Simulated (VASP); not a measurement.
# SrH2O2 (Pnma) in VASP: single point with PBEsol

Aim: the single point of SrH2O2 with PBEsol.

Everything below comes from runs of VASP 6.6.1. Logs are shortened: lines on timing, memory, paths and dates and some standing lists are left out, and cuts for length are marked.

**1. The cell of the first run**

The structure is orthorhombic, space group Pnma (No. 62). Conventional cell: a = 9.784 Å, b = 3.881 Å, c = 5.923 Å, α = 90.00°, β = 90.00°, γ = 90.00°. Sr (site symmetry m) has 8 H at 2.46 to 3.39 Å and 7 O at 2.51 to 2.72 Å within 3.4 Å. Within 1.3 Å of H (site symmetry m) lie 1 O at 0.98 Å. Within 1.3 Å of H (site symmetry m) lie 1 O at 0.99 Å. Within 1.3 Å of O (site symmetry m) lie 1 H at 0.98 Å. Within 1.3 Å of O (site symmetry m) lie 1 H at 0.99 Å.

**2. Single point, PBEsol**

INCAR

```
PREC     = Accurate       # precision mode
ENCUT    = 520            # plane-wave cutoff, eV
EDIFF    = 1E-7           # SCF threshold, eV
ISMEAR   = -1             # smearing method
SIGMA    = 0.01           # smearing width, eV
LREAL    = Auto         
LASPH    = True           # aspherical terms in the spheres
NELM     = 60             # most SCF steps
ALGO     = Normal         # electronic algorithm
ISIF     = 2              # what is computed and relaxed
LWAVE    = False          # write WAVECAR
LCHARG   = False          # write CHGCAR
GGA      = PS             # functional
NBANDS   = 64             # bands
```

KPOINTS

```
regular mesh
0
Gamma
  3 7 5
```

POSCAR

```
SrH2O2
1.0
    9.7840868482      0.0000000000      0.0000000000
    0.0000000000      3.8814311500      0.0000000000
    0.0000000000      0.0000000000      5.9227573916
Sr H O
4 8 8
Direct
    0.3416853593      0.7500000000      0.6045239187
    0.6583146407      0.2500000000      0.3954760813
    0.1583146407      0.2500000000      0.1045239187
    0.8416853593      0.7500000000      0.8954760813
    0.0244945809      0.7500000000      0.3722412935
    0.9755054191      0.2500000000      0.6277587065
    0.4755054191      0.2500000000      0.8722412935
    0.5244945809      0.7500000000      0.1277587065
    0.4051159870      0.2500000000      0.1805268262
    0.5948840130      0.7500000000      0.8194731738
    0.0948840130      0.7500000000      0.6805268262
    0.9051159870      0.2500000000      0.3194731738
    0.6241891712      0.7500000000      0.1212128421
    0.3758108288      0.2500000000      0.8787871579
    0.8758108288      0.2500000000      0.6212128421
    0.1241891712      0.7500000000      0.3787871579
    0.3937876139      0.2500000000      0.3471311408
    0.6062123861      0.7500000000      0.6528688592
    0.1062123861      0.7500000000      0.8471311408
    0.8937876139      0.2500000000      0.1528688592
```

Potentials or basis: VASP PAW PBE potentials, release 64 (Sr_sv, H, O).

Started as:

```
cat potpaw_PBE.64/Sr_sv/POTCAR potpaw_PBE.64/H/POTCAR potpaw_PBE.64/O/POTCAR > POTCAR
mpirun -np 1 vasp_std > vasp.out
```

OUTCAR:

```text
PREC = Accurate
   ENCUT = 520
   EDIFF = 1E-7
   ISMEAR = -1
   LREAL = Auto
   LASPH = True
   NELM = 60
   ISIF = 2
   GGA = PS

 ion  position               nearest neighbor table
   1  0.342  0.750  0.605-  11 2.46  16 2.51  17 2.52  17 2.52  14 2.55  14 2.55  18 2.60  19 2.72
                            10 2.79   7 2.83   7 2.83   2 3.86   2 3.86   3 3.97   3 3.97   3 3.97
   2  0.658  0.250  0.395-  12 2.46  15 2.51  18 2.52  18 2.52  13 2.55  13 2.55  17 2.60  20 2.72
                             9 2.79   8 2.83   8 2.83   1 3.86   1 3.86   4 3.97   4 3.97   4 3.97
   3  0.158  0.250  0.105-   9 2.46  14 2.51  19 2.52  19 2.52  16 2.55  16 2.55  20 2.60  17 2.72
                            12 2.79   5 2.83   5 2.83   4 3.86   4 3.86   1 3.97   1 3.97   1 3.97
   4  0.842  0.750  0.895-  10 2.46  13 2.51  20 2.52  20 2.52  15 2.55  15 2.55  19 2.60  18 2.72
                            11 2.79   6 2.83   6 2.83   3 3.86   3 3.86   2 3.97   2 3.97   2 3.97
   5  0.024  0.750  0.372-  16 0.98   3 2.83   3 2.83
   6  0.976  0.250  0.628-  15 0.98   4 2.83   4 2.83
   7  0.476  0.250  0.872-  14 0.98   1 2.83   1 2.83
   8  0.524  0.750  0.128-  13 0.98   2 2.83   2 2.83
   9  0.405  0.250  0.181-  17 0.99   3 2.46   2 2.79
  10  0.595  0.750  0.819-  18 0.99   4 2.46   1 2.79
  11  0.095  0.750  0.681-  19 0.99   1 2.46   4 2.79
  12  0.905  0.250  0.319-  20 0.99   2 2.46   3 2.79
  13  0.624  0.750  0.121-   8 0.98   4 2.51   2 2.55   2 2.55
  14  0.376  0.250  0.879-   7 0.98   3 2.51   1 2.55   1 2.55
  15  0.876  0.250  0.621-   6 0.98   2 2.51   4 2.55   4 2.55
  16  0.124  0.750  0.379-   5 0.98   1 2.51   3 2.55   3 2.55
  17  0.394  0.250  0.347-   9 0.99   1 2.52   1 2.52   2 2.60   3 2.72
  18  0.606  0.750  0.653-  10 0.99   2 2.52   2 2.52   1 2.60   4 2.72
  19  0.106  0.750  0.847-  11 0.99   3 2.52   3 2.52   4 2.60   1 2.72
  20  0.894  0.250  0.153-  12 0.99   4 2.52   4 2.52   3 2.60   2 2.72

  LATTYP: Found a simple orthorhombic cell.
 ALAT       =     3.8814311500
 B/A-ratio  =     1.5259210231
 C/A-ratio  =     2.5207420846

  Lattice vectors:

 A1 = (   0.0000000000,   3.8814311500,   0.0000000000)
 A2 = (   0.0000000000,   0.0000000000,   5.9227573916)
 A3 = (   9.7840868482,   0.0000000000,   0.0000000000)

Analysis of symmetry for initial positions (statically):
=====================================================================
 Subroutine PRICEL returns:
 Original cell was already a primitive cell.

 Routine SETGRP: Setting up the symmetry group for a
 simple orthorhombic supercell.

 Subroutine GETGRP returns: Found  8 space group operations
 (whereof  2 operations were pure point group operations)
 out of a pool of  8 trial point group operations.

The static configuration has the point symmetry S_2 .
 The point group associated with its full space group is D_2h.

Analysis of symmetry for dynamics (positions and initial velocities):
=====================================================================
 Subroutine PRICEL returns:
 Original cell was already a primitive cell.

 Routine SETGRP: Setting up the symmetry group for a
 simple orthorhombic supercell.

 Subroutine GETGRP returns: Found  8 space group operations
 (whereof  2 operations were pure point group operations)
 out of a pool of  8 trial point group operations.

The dynamic configuration has the point symmetry S_2 .
 The point group associated with its full space group is D_2h.

 Subroutine INISYM returns: Found  8 space group operations
 (whereof  2 operations are pure point group operations),
 and found     1 'primitive' translations

----------------------------------------------------------------------------------------

                                     Primitive cell

  volume of cell :     224.9242

  direct lattice vectors                    reciprocal lattice vectors
     9.784086848  0.000000000  0.000000000     0.102206779  0.000000000  0.000000000
     0.000000000  3.881431150  0.000000000     0.000000000  0.257636929  0.000000000
     0.000000000  0.000000000  5.922757392     0.000000000  0.000000000  0.168840277

  length of vectors
     9.784086848  3.881431150  5.922757392     0.102206779  0.257636929  0.168840277

  position of ions in fractional coordinates (direct lattice)
     0.341685359  0.750000000  0.604523919
     0.658314641  0.250000000  0.395476081
     0.158314641  0.250000000  0.104523919
     0.841685359  0.750000000  0.895476081
     0.024494581  0.750000000  0.372241293
     0.975505419  0.250000000  0.627758707
[... 12 lines left out ...]
     0.106212386  0.750000000  0.847131141
     0.893787614  0.250000000  0.152868859

  ion indices of the primitive-cell ions
   primitive index   ion index
                 1           1
                 2           2
                 3           3
                 4           4
                 5           5
                 6           6
[... 12 lines left out ...]
                19          19
                20          20

----------------------------------------------------------------------------------------

 KPOINTS: regular mesh

Automatic generation of k-mesh.
 Grid dimensions read from file:
 generate k-points for:    3    7    5

 Generating k-lattice:

  Cartesian coordinates                     Fractional coordinates (reciprocal lattice)
     0.034068926  0.000000000  0.000000000     0.333333333  0.000000000  0.000000000
     0.000000000  0.036805276  0.000000000     0.000000000  0.142857143  0.000000000
     0.000000000  0.000000000  0.033768055     0.000000000  0.000000000  0.200000000

  Length of vectors
     0.034068926  0.036805276  0.033768055

  Shift w.r.t. Gamma in fractional coordinates (k-lattice)
     0.000000000  0.000000000  0.000000000

 Subroutine IBZKPT returns following result:
 ===========================================

 Found     24 irreducible k-points:

 Following reciprocal coordinates:
            Coordinates               Weight
  0.000000  0.000000  0.000000      1.000000
  0.333333  0.000000  0.000000      2.000000
  0.000000  0.142857  0.000000      2.000000
  0.333333  0.142857  0.000000      4.000000
  0.000000  0.285714  0.000000      2.000000
  0.333333  0.285714  0.000000      4.000000
[... 16 lines left out ...]
  0.000000  0.428571  0.400000      4.000000
  0.333333  0.428571  0.400000      8.000000
   k-points           NKPTS =     24   k-points in BZ     NKDIM =     24   number of bands    NBANDS=     64
   number of dos      NEDOS =    301   number of ions     NIONS =     20
   total plane-waves  NPLWV = 115200
   dimension x,y,z NGX =    80 NGY =   30 NGZ =   48
   dimension x,y,z NGXF=   160 NGYF=   60 NGZF=   96
   ions per type =               4   8   8
   NGX,Y,Z   is equivalent  to a cutoff of  13.59, 12.85, 13.47 a.u.
   NGXF,Y,Z  is equivalent  to a cutoff of  27.19, 25.70, 26.95 a.u.
 SYSTEM =  unknown system
   PREC   = accura    normal or accurate (medium, high low for compatibility)
   ISTART =      0    job   : 0-new  1-cont  2-samecut
   ICHARG =      2    charge: 1-file 2-atom 10-const
   ISPIN  =      1    spin polarized calculation?
   LNONCOLLINEAR =      F non collinear calculations
   LSORBIT =      F    spin-orbit coupling
   LASPH  =      T    aspherical Exc in radial PAW
   ENCUT  =  520.0 eV  38.22 Ry    6.18 a.u.  18.19  7.22 11.01*2*pi/ulx,y,z
   NELM   =     60;   NELMIN=  2; NELMDL= -5     # of ELM steps
   EDIFF  = 0.1E-06   stopping-criterion for ELM
   LREAL  =      T    real-space projection
   EDIFFG = 0.1E-05   stopping-criterion for IOM
   NSW    =      0    number of steps for IOM
   IBRION =     -1    ionic relax: 0-MD 1-quasi-New 2-CG
   NFREE  =      0    steps in history (QN), initial steepest desc. (CG)
   ISIF   =      2    stress and relaxation
   ISYM   =      2    0-nonsym 1-usesym 2-fastsym
   POTIM  = 0.5000    time-step for ionic-motion
   TEBEG  =    0.0;   TEEND  =   0.0 temperature during run
   PSTRESS=    0.0 pullay stress
   NELECT =      96.0000    total number of electrons
   NUPDOWN=      -1.0000    fix difference up-down
   EMIN   =  10.00;   EMAX   =-10.00  energy-range for DOS
   EFERMI =   0.00;   METHOD = LEGACY
   ISMEAR =    -1;   SIGMA  =   0.01  broadening in eV -4-tet -1-fermi 0-gaus
   EFERMI_NEDOS =   21; number of points for ismear=-14 and -15
   IALGO  =     38    algorithm
   IMIX   =      4    mixing-type and parameters
     AMIX     =   0.40;   BMIX     =  1.00
     AMIX_MAG =   1.60;   BMIX_MAG =  1.00
  volume/ion in A,a.u.               =      11.25        75.89
  Fermi-wavevector in a.u.,A,eV,Ry     =   1.232593  2.329264 20.671150  1.519287
  Thomas-Fermi vector in A             =   2.367357
   LORBIT       =      0    0 simple, 1 ext, 2 COOP (PROOUT), +10 PAW based schemes
   GGA     = PS    functional components
   LHFCALC =     F    Hartree Fock is set to
   AEXX    =    0.0000 exact exchange contribution
   IVDW    =     0    specifies the selected vdW correction
   LEPSILON=     F    determine dielectric tensor
   LRPA    =     F    only Hartree local field effects (RPA)
 non-spin polarized calculation
  energy-cutoff  :      520.00
  volume of cell :      224.92
 maximum number of plane-waves:      6072
 NGX is ok and might be reduce to    80
   NGX = 37   NGY = 15   NGZ = 23

 number of electron      96.0000024 magnetization

 Free energy of the ion-electron system (eV)
  ---------------------------------------------------
  ext. energy  EPLUGINS =         0.00000000
  ---------------------------------------------------
  free energy    TOTEN  =      -112.99514290 eV

  energy without entropy =     -112.99514290  energy(sigma->0) =     -112.99514290

 E-fermi :   0.0305     XC(G=0):  -9.5169

 val. band max:       -0.1776128619   @ k =   0.0000   0.0000   0.4000
 cond. band min:       3.9462176567   @ k =   0.0000   0.0000   0.0000
 fundamental gap:      4.1238305185
 Fermi energy:         0.0304927040

 k-point     1 :       0.0000    0.0000    0.0000
  band No.  band energies     occupation
      1     -31.7388      2.00000
      2     -31.7112      2.00000
      3     -31.6973      2.00000
      4     -31.6735      2.00000
      5     -17.8340      2.00000
      6     -17.6101      2.00000
[... 1501 lines left out ...]
     59       8.4895      0.00000
     60       8.6122      0.00000
 [bands above 60 left out]

------------------------ aborting loop because EDIFF is reached ----------------------------------------

  FORCE on cell =-STRESS in cart. coord.  units (eV):
  Direction    XX          YY          ZZ          XY          YZ          ZX
  --------------------------------------------------------------------------------------
  -------------------------------------------------------------------------------------
  Total        0.9187688      0.2831354      0.7110185      0.0000000      0.0000000      0.0000000
  in kB        6.5445635      2.0168270      5.0647193      0.0000000      0.0000000      0.0000000
  external PRESSURE =       4.5420366 kB  Pullay stress =       0.0000000 kB

 VOLUME and BASIS-vectors are now :
 -----------------------------------------------------------------------------
  energy-cutoff  :      520.00
  volume of cell :      224.92
      direct lattice vectors                 reciprocal lattice vectors
     9.784086848  0.000000000  0.000000000     0.102206779  0.000000000  0.000000000
     0.000000000  3.881431150  0.000000000     0.000000000  0.257636929  0.000000000
     0.000000000  0.000000000  5.922757392     0.000000000  0.000000000  0.168840277

 POSITION                                       TOTAL-FORCE (eV/Angst)
 -----------------------------------------------------------------------------------
      3.34308      2.91107      3.58045        -0.012046      0.000000     -0.001397
      6.44101      0.97036      2.34231         0.012046      0.000000      0.001397
      1.54896      0.97036      0.61907         0.012046      0.000000     -0.001397
      8.23512      2.91107      5.30369        -0.012046     -0.000000      0.001397
      0.23966      2.91107      2.20469        -0.152215      0.000000     -0.006786
      9.54443      0.97036      3.71806         0.152215      0.000000      0.006786
[... 12 lines left out ...]
      1.03919      2.91107      5.01735         0.005518      0.000000      0.090191
      8.74490      0.97036      0.90541        -0.005518      0.000000     -0.090191
 -----------------------------------------------------------------------------------
    total drift:                                0.000000      0.000000     -0.000000

  FREE ENERGIE OF THE ION-ELECTRON SYSTEM (eV)
  ---------------------------------------------------
  free  energy   TOTEN  =      -112.9951428986 eV

  energy  without entropy=     -112.9951428986  energy(sigma->0) =     -112.99514290
```

It took 17 min on 1 thread of Intel Xeon Platinum 8375C at 2.90GHz (Ice Lake), shared host; peak memory 0.45 GiB.

Results:

| Quantity | Value |
| --- | --- |
| Free energy | -112.9951 eV |
| Pressure | 0.5 GPa |
| Largest force | 0.152 eV/Å |
| Band gap on the k mesh | 4.12 eV (least direct gap 4.33 eV) |

Forces in eV/Å, atoms in the order of the input:
```
Sr  -0.012  0.000 -0.001
Sr   0.012  0.000  0.001
Sr   0.012  0.000 -0.001
Sr  -0.012  0.000  0.001
H   -0.152  0.000 -0.007
H    0.152  0.000  0.007
H    0.152  0.000 -0.007
H   -0.152  0.000  0.007
H    0.012  0.000 -0.131
H   -0.012  0.000  0.131
H   -0.012  0.000 -0.131
H    0.012  0.000  0.131
O    0.109  0.000 -0.038
O   -0.109  0.000  0.038
O   -0.109  0.000 -0.038
O    0.109  0.000  0.038
O   -0.006  0.000  0.090
O    0.006  0.000 -0.090
O    0.006  0.000  0.090
O   -0.006  0.000 -0.090
```

Caveat: the PAW data sets were made with another functional, which shifts forces and pressure a little. A k mesh can miss the band edges.
